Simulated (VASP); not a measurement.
# BiPO4 (P2_1/m) in VASP: single point with PBEsol

Aim: the single point of BiPO4 with PBEsol.

Program: VASP 6.6.1. These are calculated values, not measurements. Logs are shortened: lines on timing, memory, paths and dates and some standing lists are left out, and cuts for length are marked.

### Step 1. The cell of the first run

The typed cell holds 48 atoms: a = 10.037 Å, b = 9.602 Å, c = 10.037 Å, α = 122.53°, β = 88.37°, γ = 122.51°.

### Step 2. Single point, PBEsol

Contents of INCAR:

```
PREC = Accurate ; ENCUT = 520
EDIFF = 1E-6 ; ISMEAR = -1
SIGMA = 0.01 ; LREAL = Auto
LASPH = T ; NELM = 80
ALGO = Normal ; ISIF = 2
LWAVE = F ; LCHARG = F
GGA = PS ; NBANDS = 206
```

Contents of KPOINTS:

```
Automatic mesh
0
Gamma
  1 1 1
```

Contents of POSCAR:

```
BiPO4
1.0
   -5.1544637379      7.1978263517      4.7299804461
    4.2955025476     -7.1978263517      4.6829529711
    5.1544637379      7.1978263517     -4.7299804461
Bi P O
8 8 32
Direct
    0.4422735727      0.1346741026      0.4424005299
    0.4422735727      0.6346741026      0.9424005299
    0.9422735727      0.1346741026      0.9424005299
    0.9422735727      0.6346741026      0.4424005299
    0.0577264273      0.3653258974      0.5575994701
    0.0577264273      0.8653258974      0.0575994701
    0.5577264273      0.3653258974      0.0575994701
    0.5577264273      0.8653258974      0.5575994701
    0.2031539973      0.1565551288      0.7034011315
    0.2031539973      0.6565551288      0.2034011315
    0.7031539973      0.1565551288      0.2034011315
    0.7031539973      0.6565551288      0.7034011315
    0.2968460027      0.3434448712      0.2965988685
    0.2968460027      0.8434448712      0.7965988685
    0.7968460027      0.3434448712      0.7965988685
    0.7968460027      0.8434448712      0.2965988685
    0.1965048159      0.3113619909      0.6966365981
    0.1965048159      0.8113619909      0.1966365981
    0.6965048159      0.3113619909      0.1966365981
    0.6965048159      0.8113619909      0.6966365981
    0.4577162716      0.4883620095      0.2806457379
    0.4577162716      0.9883620095      0.7806457379
    0.9577162716      0.4883620095      0.7806457379
    0.9577162716      0.9883620095      0.2806457379
    0.1352746072      0.1886380091      0.1351428250
    0.1352746072      0.6886380091      0.6351428250
    0.6352746072      0.1886380091      0.6351428250
    0.6352746072      0.6886380091      0.1351428250
    0.3034951841      0.1886380091      0.3033634019
    0.3034951841      0.6886380091      0.8033634019
    0.8034951841      0.1886380091      0.8033634019
    0.8034951841      0.6886380091      0.3033634019
    0.3647253928      0.3113619909      0.8648571750
    0.3647253928      0.8113619909      0.3648571750
    0.8647253928      0.3113619909      0.3648571750
    0.8647253928      0.8113619909      0.8648571750
    0.0422837284      0.0116379905      0.7193542621
    0.0422837284      0.5116379905      0.2193542621
    0.5422837284      0.0116379905      0.2193542621
    0.5422837284      0.5116379905      0.7193542621
    0.2187670016      0.0112167452      0.5424497436
    0.2187670016      0.5112167452      0.0424497436
    0.7187670016      0.0112167452      0.0424497436
    0.7187670016      0.5112167452      0.5424497436
    0.2812329984      0.4887832548      0.4575502564
    0.2812329984      0.9887832548      0.9575502564
    0.7812329984      0.4887832548      0.9575502564
    0.7812329984      0.9887832548      0.4575502564
```

Potentials or basis: VASP PAW PBE potentials, release 64 (Bi_d, P, O).

Command:

```console
$ cat potpaw_PBE.64/Bi_d/POTCAR potpaw_PBE.64/P/POTCAR potpaw_PBE.64/O/POTCAR > POTCAR
$ mpirun -np 1 vasp_gam > vasp.out
```

OUTCAR:

```text
PREC = Accurate
   ENCUT = 520
   EDIFF = 1E-6
   ISMEAR = -1
   LREAL = Auto
   LASPH = T
   NELM = 80
   ISIF = 2
   GGA = PS

 ion  position               nearest neighbor table
   1  0.442  0.135  0.442-  18 2.38  34 2.38  39 2.39  41 2.40  29 2.41  27 2.41  44 2.69  40 2.70
                            10 3.04  12 3.32
   2  0.442  0.635  0.942-  17 2.38  33 2.38  40 2.39  42 2.40  30 2.41  28 2.41  43 2.69  39 2.70
                             9 3.04  11 3.32
   3  0.942  0.135  0.942-  20 2.38  36 2.38  37 2.39  43 2.40  31 2.41  25 2.41  42 2.69  38 2.70
                            12 3.04  10 3.32
   4  0.942  0.635  0.442-  19 2.38  35 2.38  38 2.39  44 2.40  32 2.41  26 2.41  41 2.69  37 2.70
                            11 3.04   9 3.32
   5  0.058  0.365  0.558-  26 2.38  30 2.38  23 2.39  45 2.40  35 2.41  17 2.41  48 2.69  24 2.70
                            14 3.04  16 3.32
   6  0.058  0.865  0.058-  25 2.38  29 2.38  24 2.39  46 2.40  36 2.41  18 2.41  47 2.69  23 2.70
                            13 3.04  15 3.32
   7  0.558  0.365  0.058-  28 2.38  32 2.38  21 2.39  47 2.40  33 2.41  19 2.41  46 2.69  22 2.70
                            16 3.04  14 3.32
   8  0.558  0.865  0.558-  27 2.38  31 2.38  22 2.39  48 2.40  34 2.41  20 2.41  45 2.69  21 2.70
                            15 3.04  13 3.32
   9  0.203  0.157  0.703-  41 1.54  37 1.54  17 1.56  33 1.56   2 3.04   4 3.32
[... 37 lines left out ...]
  47  0.781  0.489  0.958-  15 1.54   7 2.40   6 2.69
  48  0.781  0.989  0.458-  16 1.54   8 2.40   5 2.69

  LATTYP: Found a base centered monoclinic cell.
 ALAT       =    12.7092707369
 B/A-ratio  =     1.1326891213
 C/A-ratio  =     0.7435582651
 COS(beta)  =    -0.6722879952

  Lattice vectors:

 A1 = (  -4.2955025476,  -7.1978263517,  -4.6829529711)
 A2 = (  -4.2955025476,   7.1978263517,  -4.6829529711)
 A3 = (   9.4499662855,   0.0000000000,  -0.0470274750)

Analysis of symmetry for initial positions (statically):
=====================================================================
 Subroutine PRICEL returns following result:

  LATTYP: Found a simple monoclinic cell.
 ALAT       =     4.7250416501
 B/A-ratio  =     1.5233360645
 C/A-ratio  =     1.0002074464
 COS(beta)  =    -0.0958304031

  Lattice vectors:

 A1 = (   4.7249831428,   0.0000000000,  -0.0235137375)
 A2 = (   0.0000000000,   7.1978263517,   0.0000000000)
 A3 = (  -0.4294805952,   0.0000000000,   4.7064667086)

   4 primitive cells build up your supercell.

 Routine SETGRP: Setting up the symmetry group for a
 base centered monoclinic supercell.

 Subroutine GETGRP returns: Found  4 space group operations
 (whereof  2 operations were pure point group operations)
 out of a pool of  4 trial point group operations.

The static configuration has the point symmetry S_2 .
 The point group associated with its full space group is C_2h.

Analysis of symmetry for dynamics (positions and initial velocities):
=====================================================================
 Subroutine PRICEL returns following result:

  LATTYP: Found a simple monoclinic cell.
 ALAT       =     4.7250416501
 B/A-ratio  =     1.5233360645
 C/A-ratio  =     1.0002074464
 COS(beta)  =    -0.0958304031

  Lattice vectors:

 A1 = (   4.7249831428,   0.0000000000,  -0.0235137375)
 A2 = (   0.0000000000,   7.1978263517,   0.0000000000)
 A3 = (  -0.4294805952,   0.0000000000,   4.7064667086)

   4 primitive cells build up your supercell.

 Routine SETGRP: Setting up the symmetry group for a
 base centered monoclinic supercell.

 Subroutine GETGRP returns: Found  4 space group operations
 (whereof  2 operations were pure point group operations)
 out of a pool of  4 trial point group operations.

The dynamic configuration has the point symmetry S_2 .
 The point group associated with its full space group is C_2h.

 Subroutine INISYM returns: Found  4 space group operations
 (whereof  2 operations are pure point group operations),
 and found     4 'primitive' translations

----------------------------------------------------------------------------------------

                                     Primitive cell

  volume of cell :     159.9924

[... 21 lines left out ...]

  ion indices of the primitive-cell ions
   primitive index   ion index
                 1           1
                 2           8
                 3          11
                 4          13
                 5          19
                 6          22
                 7          27
                 8          29
                 9          34
                10          39
                11          41
                12          48

----------------------------------------------------------------------------------------

 KPOINTS: Automatic mesh

Automatic generation of k-mesh.
 Grid dimensions read from file:
 generate k-points for:    1    1    1

 Generating k-lattice:

  Cartesian coordinates                     Fractional coordinates (reciprocal lattice)
     0.000528924  0.069465416  0.106285074     1.000000000 -0.000000000  0.000000000
     0.106397485  0.000000000  0.115945929    -0.000000000  1.000000000  0.000000000
     0.105868560  0.069465416  0.009660855    -0.000000000 -0.000000000  1.000000000

  Length of vectors
     0.126973386  0.157365445  0.126991843

  Shift w.r.t. Gamma in fractional coordinates (k-lattice)
     0.000000000  0.000000000  0.000000000

 Subroutine IBZKPT returns following result:
 ===========================================

 Found      1 irreducible k-points:

 Following reciprocal coordinates:
            Coordinates               Weight
  0.000000  0.000000  0.000000      1.000000
   k-points           NKPTS =      1   k-points in BZ     NKDIM =      1   number of bands    NBANDS=    206
   number of dos      NEDOS =    301   number of ions     NIONS =     48
   total plane-waves  NPLWV = 460800
   dimension x,y,z NGX =    80 NGY =   72 NGZ =   80
   dimension x,y,z NGXF=   160 NGYF=  144 NGZF=  160
   ions per type =               8   8  32
   NGX,Y,Z   is equivalent  to a cutoff of  13.25, 12.47, 13.25 a.u.
   NGXF,Y,Z  is equivalent  to a cutoff of  26.50, 24.93, 26.50 a.u.
 SYSTEM =  unknown system
   PREC   = accura    normal or accurate (medium, high low for compatibility)
   ISTART =      0    job   : 0-new  1-cont  2-samecut
   ICHARG =      2    charge: 1-file 2-atom 10-const
   ISPIN  =      1    spin polarized calculation?
   LNONCOLLINEAR =      F non collinear calculations
   LSORBIT =      F    spin-orbit coupling
   LASPH  =      T    aspherical Exc in radial PAW
   ENCUT  =  520.0 eV  38.22 Ry    6.18 a.u.  18.66 17.85 18.66*2*pi/ulx,y,z
   NELM   =     80;   NELMIN=  2; NELMDL= -5     # of ELM steps
   EDIFF  = 0.1E-05   stopping-criterion for ELM
   LREAL  =      T    real-space projection
   EDIFFG = 0.1E-04   stopping-criterion for IOM
   NSW    =      0    number of steps for IOM
   IBRION =     -1    ionic relax: 0-MD 1-quasi-New 2-CG
   NFREE  =      0    steps in history (QN), initial steepest desc. (CG)
   ISIF   =      2    stress and relaxation
   ISYM   =      2    0-nonsym 1-usesym 2-fastsym
   POTIM  = 0.5000    time-step for ionic-motion
   TEBEG  =    0.0;   TEEND  =   0.0 temperature during run
   PSTRESS=    0.0 pullay stress
   NELECT =     352.0000    total number of electrons
   NUPDOWN=      -1.0000    fix difference up-down
   EMIN   =  10.00;   EMAX   =-10.00  energy-range for DOS
   EFERMI =   0.00;   METHOD = LEGACY
   ISMEAR =    -1;   SIGMA  =   0.01  broadening in eV -4-tet -1-fermi 0-gaus
   EFERMI_NEDOS =   21; number of points for ismear=-14 and -15
   IALGO  =     38    algorithm
   IMIX   =      4    mixing-type and parameters
     AMIX     =   0.40;   BMIX     =  1.00
     AMIX_MAG =   1.60;   BMIX_MAG =  1.00
  volume/ion in A,a.u.               =      13.33        89.97
  Fermi-wavevector in a.u.,A,eV,Ry     =   1.341331  2.534748 24.479176  1.799169
  Thomas-Fermi vector in A             =   2.469573
   LORBIT       =      0    0 simple, 1 ext, 2 COOP (PROOUT), +10 PAW based schemes
   GGA     = PS    functional components
   LHFCALC =     F    Hartree Fock is set to
   AEXX    =    0.0000 exact exchange contribution
   IVDW    =     0    specifies the selected vdW correction
   LEPSILON=     F    determine dielectric tensor
   LRPA    =     F    only Hartree local field effects (RPA)
 non-spin polarized calculation
  energy-cutoff  :      520.00
  volume of cell :      639.97
 maximum number of plane-waves:      8618
 NGX is ok and might be reduce to    80
   NGX = 37   NGY = 35   NGZ = 37

 number of electron     352.0000036 magnetization

 Free energy of the ion-electron system (eV)
  ---------------------------------------------------
  ext. energy  EPLUGINS =         0.00000000
  ---------------------------------------------------
  free energy    TOTEN  =      -342.29999742 eV

  energy without entropy =     -342.29999742  energy(sigma->0) =     -342.29999742

 E-fermi :   4.0150     XC(G=0): -10.3993

 val. band max:        3.7524587746   @ k =   0.0000   0.0000   0.0000
 cond. band min:       7.9165250346   @ k =   0.0000   0.0000   0.0000
 fundamental gap:      4.1640662600
 Fermi energy:         4.0150316665

 k-point     1 :       0.0000    0.0000    0.0000
  band No.  band energies     occupation
      1     -18.2061      2.00000
      2     -18.1897      2.00000
      3     -18.1714      2.00000
      4     -18.0828      2.00000
      5     -18.0716      2.00000
      6     -18.0716      2.00000
[... 180 lines left out ...]
    187       8.9121      0.00000
    188       8.9596      0.00000
 [bands above 188 left out]

------------------------ aborting loop because EDIFF is reached ----------------------------------------

  FORCE on cell =-STRESS in cart. coord.  units (eV):
  Direction    XX          YY          ZZ          XY          YZ          ZX
  --------------------------------------------------------------------------------------
  -------------------------------------------------------------------------------------
  Total        0.3975233     -0.2829132      0.6268342     -0.0000000     -0.0000000      1.3374404
  in kB        0.9952079     -0.7082791      1.5692925     -0.0000000     -0.0000000      3.3483101
  external PRESSURE =       0.6187404 kB  Pullay stress =       0.0000000 kB

 VOLUME and BASIS-vectors are now :
 -----------------------------------------------------------------------------
  energy-cutoff  :      520.00
  volume of cell :      639.97
      direct lattice vectors                 reciprocal lattice vectors
    -5.154463738  7.197826352  4.729980446     0.000528924  0.069465416  0.106285074
     4.295502548 -7.197826352  4.682952971     0.106397485  0.000000000  0.115945929
     5.154463738  7.197826352 -4.729980446     0.105868560  0.069465416  0.009660855

 POSITION                                       TOTAL-FORCE (eV/Angst)
 -----------------------------------------------------------------------------------
      0.57915      5.39837      0.63007        -0.060239      0.000000     -0.069854
      5.30413      5.39837      0.60656        -0.060239      0.000000     -0.069854
      0.57915     12.59620      0.63007        -0.060239      0.000000     -0.069854
      0.14967      5.39837      5.33654        -0.060239      0.000000     -0.069854
      4.14584      1.79946     -0.65359         0.060239     -0.000000      0.069854
      3.71636     -5.39837      4.05288         0.060239     -0.000000      0.069854
[... 40 lines left out ...]
      3.00839      8.99728      1.45497        -0.087061      0.000000      0.032247
      2.57891      1.79946      6.16144        -0.087061      0.000000      0.032247
 -----------------------------------------------------------------------------------
    total drift:                                0.000000      0.000000     -0.000000

  FREE ENERGIE OF THE ION-ELECTRON SYSTEM (eV)
  ---------------------------------------------------
  free  energy   TOTEN  =      -342.2999974163 eV

  energy  without entropy=     -342.2999974163  energy(sigma->0) =     -342.29999742
```

Wall time 10 min (1 thread of Intel Xeon 8259CL, shared host); peak memory 0.87 GiB.

What came out:

```yaml
Free_energy: -342.3000 eV
Pressure: 0.1 GPa
Largest_force: 0.094 eV/Å
Band_gap_on_the_k_mesh: 4.16 eV
```

Forces on the atoms (eV/Å):
```
Bi  -0.060  0.000 -0.070
Bi  -0.060  0.000 -0.070
Bi  -0.060  0.000 -0.070
Bi  -0.060  0.000 -0.070
Bi   0.060  0.000  0.070
Bi   0.060  0.000  0.070
Bi   0.060  0.000  0.070
Bi   0.060  0.000  0.070
P   -0.019  0.000 -0.021
P   -0.019  0.000 -0.021
P   -0.019  0.000 -0.021
P   -0.019  0.000 -0.021
P    0.019  0.000  0.021
P    0.019  0.000  0.021
P    0.019  0.000  0.021
P    0.019  0.000  0.021
O   -0.032 -0.070 -0.035
O   -0.032 -0.070 -0.035
O   -0.032 -0.070 -0.035
O   -0.032 -0.070 -0.035
O    0.040  0.000 -0.085
O    0.040  0.000 -0.085
O    0.040  0.000 -0.085
O    0.040  0.000 -0.085
O    0.032 -0.070  0.035
O    0.032 -0.070  0.035
O    0.032 -0.070  0.035
O    0.032 -0.070  0.035
O    0.032  0.070  0.035
O    0.032  0.070  0.035
O    0.032  0.070  0.035
O    0.032  0.070  0.035
O   -0.032  0.070 -0.035
O   -0.032  0.070 -0.035
O   -0.032  0.070 -0.035
O   -0.032  0.070 -0.035
O   -0.040  0.000  0.085
O   -0.040  0.000  0.085
O   -0.040  0.000  0.085
O   -0.040  0.000  0.085
O    0.087  0.000 -0.032
O    0.087  0.000 -0.032
O    0.087  0.000 -0.032
O    0.087  0.000 -0.032
O   -0.087  0.000  0.032
O   -0.087  0.000  0.032
O   -0.087  0.000  0.032
O   -0.087  0.000  0.032
```

Caveat: the k points lie up to 0.80 Å⁻¹ apart; the PAW data sets were made with another functional, which shifts forces and pressure a little; spin-orbit coupling is left out, which moves the levels of the heavy elements; an odd mesh through Γ misses points on the zone boundary, where band edges can lie.
